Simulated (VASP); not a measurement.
**Ga: accuracy against cost in the plane-wave cutoff and smearing**

Aim: find what the plane-wave cutoff and smearing change for Ga, and what they cost. The atoms are off their equilibrium sites, so that forces can be compared too. The series runs use PBE. The plane-wave cutoff tried: ENCUT = 170; ENCUT = 210; ENCUT = 250; ENCUT = 280; ENCUT = 330; ENCUT = 370; ENCUT = 450; ENCUT = 570. The smearing tried: ISMEAR = 0, SIGMA = 0.01; ISMEAR = 0, SIGMA = 0.05; ISMEAR = 0, SIGMA = 0.1; ISMEAR = 0, SIGMA = 0.2; ISMEAR = 0, SIGMA = 0.5; ISMEAR = 2, SIGMA = 0.01; ISMEAR = 2, SIGMA = 0.05; ISMEAR = 2, SIGMA = 0.1; ISMEAR = 2, SIGMA = 0.2; ISMEAR = 2, SIGMA = 0.5; ISMEAR = -5. The atoms of the start are displaced at random from the sites of a Cmce cell.

Calculated with VASP 6.6.1; PBE; plane waves and PAW (Ga_d).

### Step 1. Starting point

It takes space group P1 (No. 1, triclinic). The conventional cell has a = 4.438 Å, b = 4.438 Å, c = 4.517 Å, α = 90.00°, β = 90.00°, γ = 118.92°. Nearest to Ga lie 5 Ga at 2.42 to 2.75 Å. Nearest to Ga lie 5 Ga at 2.44 to 2.75 Å. Nearest to Ga lie 5 Ga at 2.42 to 2.77 Å. Nearest to Ga lie 4 Ga at 2.44 to 2.72 Å.

Coordinates:

```xyz
4
Lattice="2.2553 -3.8224 0.0000 2.2553 3.8224 0.0000 0.0000 0.0000 4.5167" Properties=species:S:1:pos:R:3 pbc="T T T"
Ga    2.2388   -2.6775    4.1881
Ga    2.2580    1.1465    2.6373
Ga    2.2139    2.6420    0.3491
Ga    2.2484   -1.1881    1.9231
```

### Step 2. Plane-wave cutoff: ENCUT = 170

The basis grows with ENCUT, and energy and stress both move with it. PBE, the usual starting point, adds the gradient of the density.

Input file INCAR:

```
SYSTEM = Ga
PREC = Accurate
ENCUT = 170
EDIFF = 1E-06
NELM = 100
ISMEAR = -1
SIGMA = 0.05
LREAL = .FALSE.
ALGO = Normal
GGA = PE
NBANDS = 32
LORBIT = 11
LWAVE = .FALSE.
LCHARG = .FALSE.
KPAR = 4
ISIF = 2
```

Input file POSCAR:

```
Ga
1.0
    2.2553500000     -3.8224000000      0.0000000000
    2.2553500000      3.8224000000      0.0000000000
    0.0000000000      0.0000000000      4.5167000000
Ga
4
Direct
    0.8465760000      0.1461030000      0.9272390000
    0.3506210000      0.6505590000      0.5838890000
    0.1452230000      0.8364090000      0.0772870000
    0.6538620000      0.3430460000      0.4257730000
```

Input file KPOINTS:

```
Automatic mesh
0
Gamma
5 5 4
0 0 0
```

Potentials, in the order of the species: Ga_d (PBE family, release 64).

Command:

```console
mpirun -np 4 vasp_std
```

The program printed:

```text
[banner, memory and clock lines left out]
running    4 mpi-ranks, on    1 nodes
 distrk:  each k-point on    1 cores,    4 groups
 distr:  one band on    1 cores,    1 groups

 POSCAR found type information on POSCAR Ga
 POSCAR found :  1 types and       4 ions
 LDA part: xc-table for (Slater+PW92), standard interpolation
 POSCAR, INCAR and KPOINTS ok, starting setup
 FFT: planning ... GRIDC
 FFT: planning ... GRID_SOFT
 FFT: planning ... GRID
 WAVECAR not read
 entering main loop
       N       E                     dE             d eps       ncg     rms          rms(c)
DAV:   1     0.218900088765E+03    0.21890E+03   -0.15115E+04  3560   0.120E+03
DAV:   2     0.933777293802E+01   -0.20956E+03   -0.20518E+03  3472   0.299E+02
DAV:   3    -0.328892396703E+01   -0.12627E+02   -0.12573E+02  3816   0.657E+01
DAV:   4    -0.343500820314E+01   -0.14608E+00   -0.14604E+00  3504   0.849E+00
DAV:   5    -0.343806642724E+01   -0.30582E-02   -0.30581E-02  3864   0.108E+00    0.570E+00
DAV:   6    -0.187090695246E+01    0.15672E+01   -0.39506E+00  4040   0.197E+01    0.197E+00
DAV:   7    -0.177503602611E+01    0.95871E-01   -0.65201E-01  4392   0.686E+00    0.544E-01
DAV:   8    -0.177531117407E+01   -0.27515E-03   -0.48034E-02  3368   0.144E+00    0.459E-02
DAV:   9    -0.177543259166E+01   -0.12142E-03   -0.16347E-03  4024   0.607E-01    0.284E-02
DAV:  10    -0.177547059861E+01   -0.38007E-04   -0.22430E-04  3448   0.297E-01    0.141E-02
DAV:  11    -0.177548609876E+01   -0.15500E-04   -0.59394E-05  3568   0.982E-02    0.328E-03
DAV:  12    -0.177548695316E+01   -0.85440E-06   -0.96895E-06  3752   0.296E-02
   1 F= -.17754870E+01 E0= -.17723630E+01  d E =-.624786E-02
```

Wall time 3.2 s (4 MPI ranks of Intel Xeon 6975P-C (Granite Rapids), shared host); peak memory 0.5 GiB; 10 s of CPU time.

Lines that name or quote the potential files are left out of all logs, and their timing lines are given in words.

Parts of OUTCAR (step 2):

```text
ion  position               nearest neighbor table
   1  0.847  0.146  0.927-   3 2.42   4 2.70   4 2.71   2 2.72   2 2.75   3 2.77   3 2.81
   2  0.351  0.651  0.584-   4 2.44   3 2.68   1 2.72   3 2.73   1 2.75   4 2.79   4 2.80
   3  0.145  0.836  0.077-   1 2.42   2 2.68   4 2.72   2 2.73   1 2.77   4 2.78   1 2.81
   4  0.654  0.343  0.426-   2 2.44   1 2.70   1 2.71   3 2.72   3 2.78   2 2.79   2 2.80

  LATTYP: Found a base centered orthorhombic cell.
 ALAT       =     4.5107000000
 B/A-ratio  =     1.6948145521
 C/A-ratio  =     1.0013301705

 Subroutine GETGRP returns: Found  1 space group operations
 (whereof  1 operations were pure point group operations)

The static configuration has the point symmetry C_1 .

 Found     51 irreducible k-points:

   k-points           NKPTS =     51   k-points in BZ     NKDIM =     51   number of bands    NBANDS=     32

   dimension x,y,z NGX =    20 NGY =   20 NGZ =   20
   dimension x,y,z NGXF=    40 NGYF=   40 NGZF=   40

   ENCUT  =  170.0 eV  12.49 Ry    3.53 a.u.   4.72  4.72  4.80*2*pi/ulx,y,z

   NELECT =      52.0000    total number of electrons

 k-points in reciprocal lattice and weights: Automatic mesh
   0.00000000  0.00000000  0.00000000       0.010
   0.20000000 -0.00000000  0.00000000       0.020
  -0.00000000  0.20000000  0.00000000       0.020
   0.40000000  0.00000000  0.00000000       0.020
   0.00000000  0.40000000  0.00000000       0.020
   0.20000000  0.20000000  0.00000000       0.020
   0.40000000  0.20000000  0.00000000       0.020
   0.20000000  0.40000000  0.00000000       0.020
  -0.40000000  0.20000000  0.00000000       0.020
[...]
0.40000000  0.40000000  0.50000000       0.020
  -0.40000000  0.40000000  0.50000000       0.020

 average (electrostatic) potential at core
       1 -66.8563       2 -66.8451       3 -66.8565       4 -66.8452

 E-fermi :   5.0509

 k-point     1 :       0.0000    0.0000    0.0000
  band No.  band energies     occupation
    ...
     22       0.5694      2.00000
     23       1.3580      2.00000
     24       3.2246      2.00000
     25       3.4943      2.00000
     26       4.1456      2.00000
     27       5.8712      0.00000
     28       5.9254      0.00000
     29       5.9798      0.00000
     30      10.0857      0.00000
     31      10.4359      0.00000
    ...

 k-point     2 :       0.2000   -0.0000    0.0000
  band No.  band energies     occupation
    ...
     22      -0.0787      2.00000
     23       1.1670      2.00000
     24       1.5529      2.00000
     25       3.4255      2.00000
     26       4.2142      2.00000
     27       6.2737      0.00000
     28       7.1930      0.00000
     29       8.1813      0.00000
     30       8.3955      0.00000
     31       9.2469      0.00000
    ...

 k-point     3 :      -0.0000    0.2000    0.0000
  band No.  band energies     occupation
    ...
     22      -0.0490      2.00000
     23       1.1166      2.00000
     24       1.5517      2.00000
     25       3.4142      2.00000
     26       4.2219      2.00000
     27       6.2977      0.00000
     28       7.2165      0.00000
     29       8.1814      0.00000
     30       8.4023      0.00000
     31       9.2497      0.00000
    ...

  Total     -106.0079744   -103.9425125   -105.7176627      0.0279362      0.1391636     -0.0335610
  in kB    -2180.9604833  -2138.4665980  -2174.9877405      0.5747464      2.8630887     -0.6904683
  external PRESSURE =   -2164.8049406 kB  Pullay stress =       0.0000000 kB

  energy-cutoff  :      170.00
  volume of cell :       77.88
      direct lattice vectors                 reciprocal lattice vectors
     2.255350000 -3.822400000  0.000000000     0.221695081 -0.130807869  0.000000000
     2.255350000  3.822400000  0.000000000     0.221695081  0.130807869  0.000000000
     0.000000000  0.000000000  4.516700000     0.000000000  0.000000000  0.221400580

 POSITION                                       TOTAL-FORCE (eV/Angst)
 -----------------------------------------------------------------------------------
      2.23884     -2.67749      4.18806         0.044794      1.098099     -0.439702
      2.25801      1.14648      2.63725         0.085549      1.007050      0.373233
      2.21392      2.64199      0.34908        -0.160775     -1.085752      0.436284
      2.24838     -1.18806      1.92309         0.030433     -1.019397     -0.369815
 -----------------------------------------------------------------------------------
    total drift:                               -0.001746     -0.003775     -0.005178

  FREE ENERGIE OF THE ION-ELECTRON SYSTEM (eV)
  ---------------------------------------------------
  free  energy   TOTEN  =        -1.7754869532 eV

  energy  without entropy=       -1.7692390922  energy(sigma->0) =       -1.77236302

 total charge
# of ion       s       p       d       tot
------------------------------------------
    1        0.980   0.731  10.092  11.803
    2        0.979   0.727  10.090  11.797
    3        0.981   0.728  10.091  11.799
    4        0.979   0.725  10.090  11.794
--------------------------------------------------
tot          3.920   2.911  40.363  47.194

[... 3 further parts left out ...]
```

The k-mesh is coarse for a metal.

Numbers from this step:

- SCF cycles: 12
- electrons: 52
- bands: 32
- irreducible k-points: 51
- symmetry operations: 1
- free energy (TOTEN): -1.775 eV
- energy at zero smearing: -1.772 eV
- Fermi energy: 5.051 eV
- pressure: -216.5 GPa
- metallic: yes

The series starts at -0.4431 eV an atom and -216.48 GPa, after 12 cycles in 3.2 s.

### Step 3. Plane-wave cutoff: ENCUT = 210

INCAR, as its differences from that of step 2:

```diff
@@ -2,3 +2,3 @@
 PREC = Accurate
-ENCUT = 170
+ENCUT = 210
 EDIFF = 1E-06
```

POSCAR is that of step 2.

KPOINTS is that of step 2.

Command:

```console
mpirun -np 4 vasp_std
```

The program printed:

```text
[... set-up lines as in an earlier step ...]
 entering main loop
       N       E                     dE             d eps       ncg     rms          rms(c)
DAV:   1     0.246722889933E+03    0.24672E+03   -0.16305E+04  3352   0.163E+03
DAV:   2     0.971336690695E+01   -0.23701E+03   -0.23260E+03  3520   0.356E+02
DAV:   3    -0.107070015055E+02   -0.20420E+02   -0.20249E+02  3784   0.914E+01
DAV:   4    -0.110491701027E+02   -0.34217E+00   -0.34167E+00  3568   0.142E+01
[...]
DAV:  11    -0.107714871535E+02   -0.21676E-04   -0.12292E-04  3824   0.961E-02    0.676E-03
DAV:  12    -0.107714860213E+02    0.11322E-05   -0.19198E-05  3920   0.126E-01    0.257E-03
DAV:  13    -0.107714867428E+02   -0.72159E-06   -0.56809E-06  3480   0.351E-02
   1 F= -.10771487E+02 E0= -.10768185E+02  d E =-.660420E-02
```

Wall time 3.6 s (4 MPI ranks); peak memory 0.55 GiB.

Parts of OUTCAR (step 3):

```text
  Total      -20.8838889    -19.8318225    -21.2116267      0.0609083      0.0193100     -0.0249627
  in kB     -429.6557559   -408.0110137   -436.3984875      1.2530996      0.3972748     -0.5135715
  external PRESSURE =    -424.6884190 kB  Pullay stress =       0.0000000 kB

 POSITION                                       TOTAL-FORCE (eV/Angst)
 -----------------------------------------------------------------------------------
      2.23884     -2.67749      4.18806         0.011457      0.504793     -0.114371
      2.25801      1.14648      2.63725        -0.025934      0.395161     -0.014984
      2.21392      2.64199      0.34908         0.090353     -0.512897      0.205800
      2.24838     -1.18806      1.92309        -0.075875     -0.387058     -0.076445
 -----------------------------------------------------------------------------------
    total drift:                                0.000401      0.005638     -0.003320

  FREE ENERGIE OF THE ION-ELECTRON SYSTEM (eV)
  ---------------------------------------------------
  free  energy   TOTEN  =       -10.7714867428 eV

  energy  without entropy=      -10.7648825451  energy(sigma->0) =      -10.76818464

[... 1 part as in an earlier step ...]

[... 2 further parts left out ...]
[key lines of the parts left out:]
E-fermi :   5.1338
```

Against the run before the energy moves by -2248.96 meV an atom and the pressure by +174.01 GPa, after 13 cycles in 3.6 s.

### Step 4. Plane-wave cutoff: ENCUT = 250

INCAR, as its differences from that of step 3:

```diff
@@ -2,3 +2,3 @@
 PREC = Accurate
-ENCUT = 210
+ENCUT = 250
 EDIFF = 1E-06
```

POSCAR is that of step 3.

KPOINTS is that of step 3.

Command:

```console
mpirun -np 4 vasp_std
```

The program printed:

```text
[... set-up lines as in an earlier step ...]
 entering main loop
       N       E                     dE             d eps       ncg     rms          rms(c)
DAV:   1     0.272031947495E+03    0.27203E+03   -0.17626E+04  3368   0.195E+03
DAV:   2     0.158153540180E+02   -0.25622E+03   -0.25183E+03  3472   0.407E+02
DAV:   3    -0.111620686008E+02   -0.26977E+02   -0.26763E+02  3816   0.112E+02
DAV:   4    -0.116967970841E+02   -0.53473E+00   -0.53433E+00  3552   0.193E+01
[...]
DAV:  11    -0.115849039664E+02   -0.11865E-04   -0.99583E-05  3968   0.128E-01    0.586E-03
DAV:  12    -0.115849046289E+02   -0.66248E-06   -0.14850E-05  3664   0.107E-01    0.268E-03
DAV:  13    -0.115849048134E+02   -0.18458E-06   -0.29251E-06  2808   0.538E-02
   1 F= -.11584905E+02 E0= -.11581571E+02  d E =-.666800E-02
```

Run time: 4 s. Hardware: 4 MPI ranks; peak memory 0.57 GiB; 14 s of CPU time.

OUTCAR, selected parts (step 4):

```text
  Total       -2.9475602     -1.5656506     -3.0316683      0.0507781      0.0298121     -0.0251072
  in kB      -60.6417814    -32.2109919    -62.3721831      1.0446868      0.6133398     -0.5165439
  external PRESSURE =     -51.7416521 kB  Pullay stress =       0.0000000 kB

 POSITION                                       TOTAL-FORCE (eV/Angst)
 -----------------------------------------------------------------------------------
      2.23884     -2.67749      4.18806         0.012364      0.582416     -0.159327
      2.25801      1.14648      2.63725        -0.010320      0.469049      0.041771
      2.21392      2.64199      0.34908         0.060891     -0.588727      0.237235
      2.24838     -1.18806      1.92309        -0.062935     -0.462737     -0.119679
 -----------------------------------------------------------------------------------
    total drift:                                0.000512      0.005683     -0.003084

  FREE ENERGIE OF THE ION-ELECTRON SYSTEM (eV)
  ---------------------------------------------------
  free  energy   TOTEN  =       -11.5849048134 eV

  energy  without entropy=      -11.5782368112  energy(sigma->0) =      -11.58157081

[... 1 part as in an earlier step ...]

[... 2 further parts left out ...]
[key lines of the parts left out:]
E-fermi :   5.1509
```

Against the run before the energy moves by -203.35 meV an atom and the pressure by +37.29 GPa, after 13 cycles in 4 s.

### Step 5. Plane-wave cutoff: ENCUT = 280

INCAR, as its differences from that of step 4:

```diff
@@ -2,3 +2,3 @@
 PREC = Accurate
-ENCUT = 250
+ENCUT = 280
 EDIFF = 1E-06
```

POSCAR is that of step 4.

KPOINTS is that of step 4.

Command:

```console
mpirun -np 4 vasp_std
```

The program printed:

```text
[... set-up lines as in an earlier step ...]
 entering main loop
       N       E                     dE             d eps       ncg     rms          rms(c)
DAV:   1     0.288061249726E+03    0.28806E+03   -0.18526E+04  3304   0.215E+03
DAV:   2     0.184790047201E+02   -0.26958E+03   -0.26472E+03  3472   0.434E+02
DAV:   3    -0.110933151390E+02   -0.29572E+02   -0.29437E+02  3800   0.122E+02
DAV:   4    -0.117302791966E+02   -0.63696E+00   -0.63655E+00  3608   0.219E+01
[...]
DAV:  11    -0.116431568752E+02   -0.98612E-05   -0.10640E-04  3944   0.148E-01    0.583E-03
DAV:  12    -0.116431580206E+02   -0.11454E-05   -0.18317E-05  3656   0.118E-01    0.276E-03
DAV:  13    -0.116431581650E+02   -0.14438E-06   -0.33928E-06  2792   0.615E-02
   1 F= -.11643158E+02 E0= -.11639821E+02  d E =-.667433E-02
```

The job ended after 4.8 s (4 MPI ranks; peak memory 0.61 GiB; 17 s of CPU time).

OUTCAR, selected parts (step 5):

```text
  Total        0.1482319      1.5174055      0.0226892      0.0503063      0.0283207     -0.0253275
  in kB        3.0496556     31.2184201      0.4667979      1.0349788      0.5826574     -0.5210761
  external PRESSURE =      11.5782912 kB  Pullay stress =       0.0000000 kB

 POSITION                                       TOTAL-FORCE (eV/Angst)
 -----------------------------------------------------------------------------------
      2.23884     -2.67749      4.18806         0.011937      0.582062     -0.160271
      2.25801      1.14648      2.63725        -0.010408      0.467023      0.039979
      2.21392      2.64199      0.34908         0.060795     -0.587871      0.240816
      2.24838     -1.18806      1.92309        -0.062323     -0.461214     -0.120525
 -----------------------------------------------------------------------------------
    total drift:                                0.001272      0.004699     -0.001956

  FREE ENERGIE OF THE ION-ELECTRON SYSTEM (eV)
  ---------------------------------------------------
  free  energy   TOTEN  =       -11.6431581650 eV

  energy  without entropy=      -11.6364838304  energy(sigma->0) =      -11.63982100

[... 1 part as in an earlier step ...]

[... 2 further parts left out ...]
[key lines of the parts left out:]
E-fermi :   5.1532
```

Against the run before the energy moves by -14.56 meV an atom and the pressure by +6.33 GPa, after 13 cycles in 4.8 s.

### Step 6. Plane-wave cutoff: ENCUT = 330

INCAR, as its differences from that of step 5:

```diff
@@ -2,3 +2,3 @@
 PREC = Accurate
-ENCUT = 280
+ENCUT = 330
 EDIFF = 1E-06
```

POSCAR is that of step 5.

KPOINTS is that of step 5.

Command:

```console
mpirun -np 4 vasp_std
```

The program printed:

```text
[... set-up lines as in an earlier step ...]
 entering main loop
       N       E                     dE             d eps       ncg     rms          rms(c)
DAV:   1     0.305149415744E+03    0.30515E+03   -0.20228E+04  3328   0.239E+03
DAV:   2     0.223238872842E+02   -0.28283E+03   -0.27795E+03  3456   0.466E+02
DAV:   3    -0.109280700428E+02   -0.33252E+02   -0.32994E+02  3736   0.132E+02
DAV:   4    -0.117367424415E+02   -0.80867E+00   -0.80798E+00  3664   0.250E+01
[...]
DAV:  11    -0.116565845405E+02   -0.10182E-04   -0.12212E-04  3992   0.173E-01    0.609E-03
DAV:  12    -0.116565860267E+02   -0.14862E-05   -0.22923E-05  3528   0.135E-01    0.280E-03
DAV:  13    -0.116565865030E+02   -0.47632E-06   -0.64768E-06  3816   0.612E-02
   1 F= -.11656587E+02 E0= -.11653249E+02  d E =-.667502E-02
```

Elapsed: 7.2 s, on 4 MPI ranks; peak memory 0.7 GiB.

Parts of OUTCAR (step 6):

```text
  Total        0.6591208      2.0346161      0.5478395      0.0503833      0.0288342     -0.0247838
  in kB       13.5604563     41.8592779     11.2710049      1.0365625      0.5932219     -0.5098899
  external PRESSURE =      22.2302464 kB  Pullay stress =       0.0000000 kB

 POSITION                                       TOTAL-FORCE (eV/Angst)
 -----------------------------------------------------------------------------------
      2.23884     -2.67749      4.18806         0.013620      0.580159     -0.160177
      2.25801      1.14648      2.63725        -0.010587      0.464450      0.039895
      2.21392      2.64199      0.34908         0.059919     -0.586333      0.240735
      2.24838     -1.18806      1.92309        -0.062951     -0.458276     -0.120452
 -----------------------------------------------------------------------------------
    total drift:                                0.000948      0.001914     -0.001033

  FREE ENERGIE OF THE ION-ELECTRON SYSTEM (eV)
  ---------------------------------------------------
  free  energy   TOTEN  =       -11.6565865030 eV

  energy  without entropy=      -11.6499114872  energy(sigma->0) =      -11.65324900

[... 1 part as in an earlier step ...]

[... 2 further parts left out ...]
[key lines of the parts left out:]
E-fermi :   5.1534
```

Against the run before the energy moves by -3.36 meV an atom and the pressure by +1.07 GPa, after 13 cycles in 7.2 s.

(Part 1 of 4 ends here.)

[Lines on the potential files, build, host, timing and source positions are cut from VASP's logs without a mark.]

[Logs are printed without paths, hosts, clocks, repeated set-up lines and the standing remarks that a program may print on its own settings, such as how far it seeks lower states.]

[Hosts, paths, dates, database ids (printed as entryN), source tags and the programs' standing remarks are cut or masked in the printed files.]

[A measured line is paired with the nearest computed mode of its activity, which favours agreement.]

[In band tables of VASP the shares of atoms and orbitals are scaled to a sum of 1 inside the atoms' spheres.]
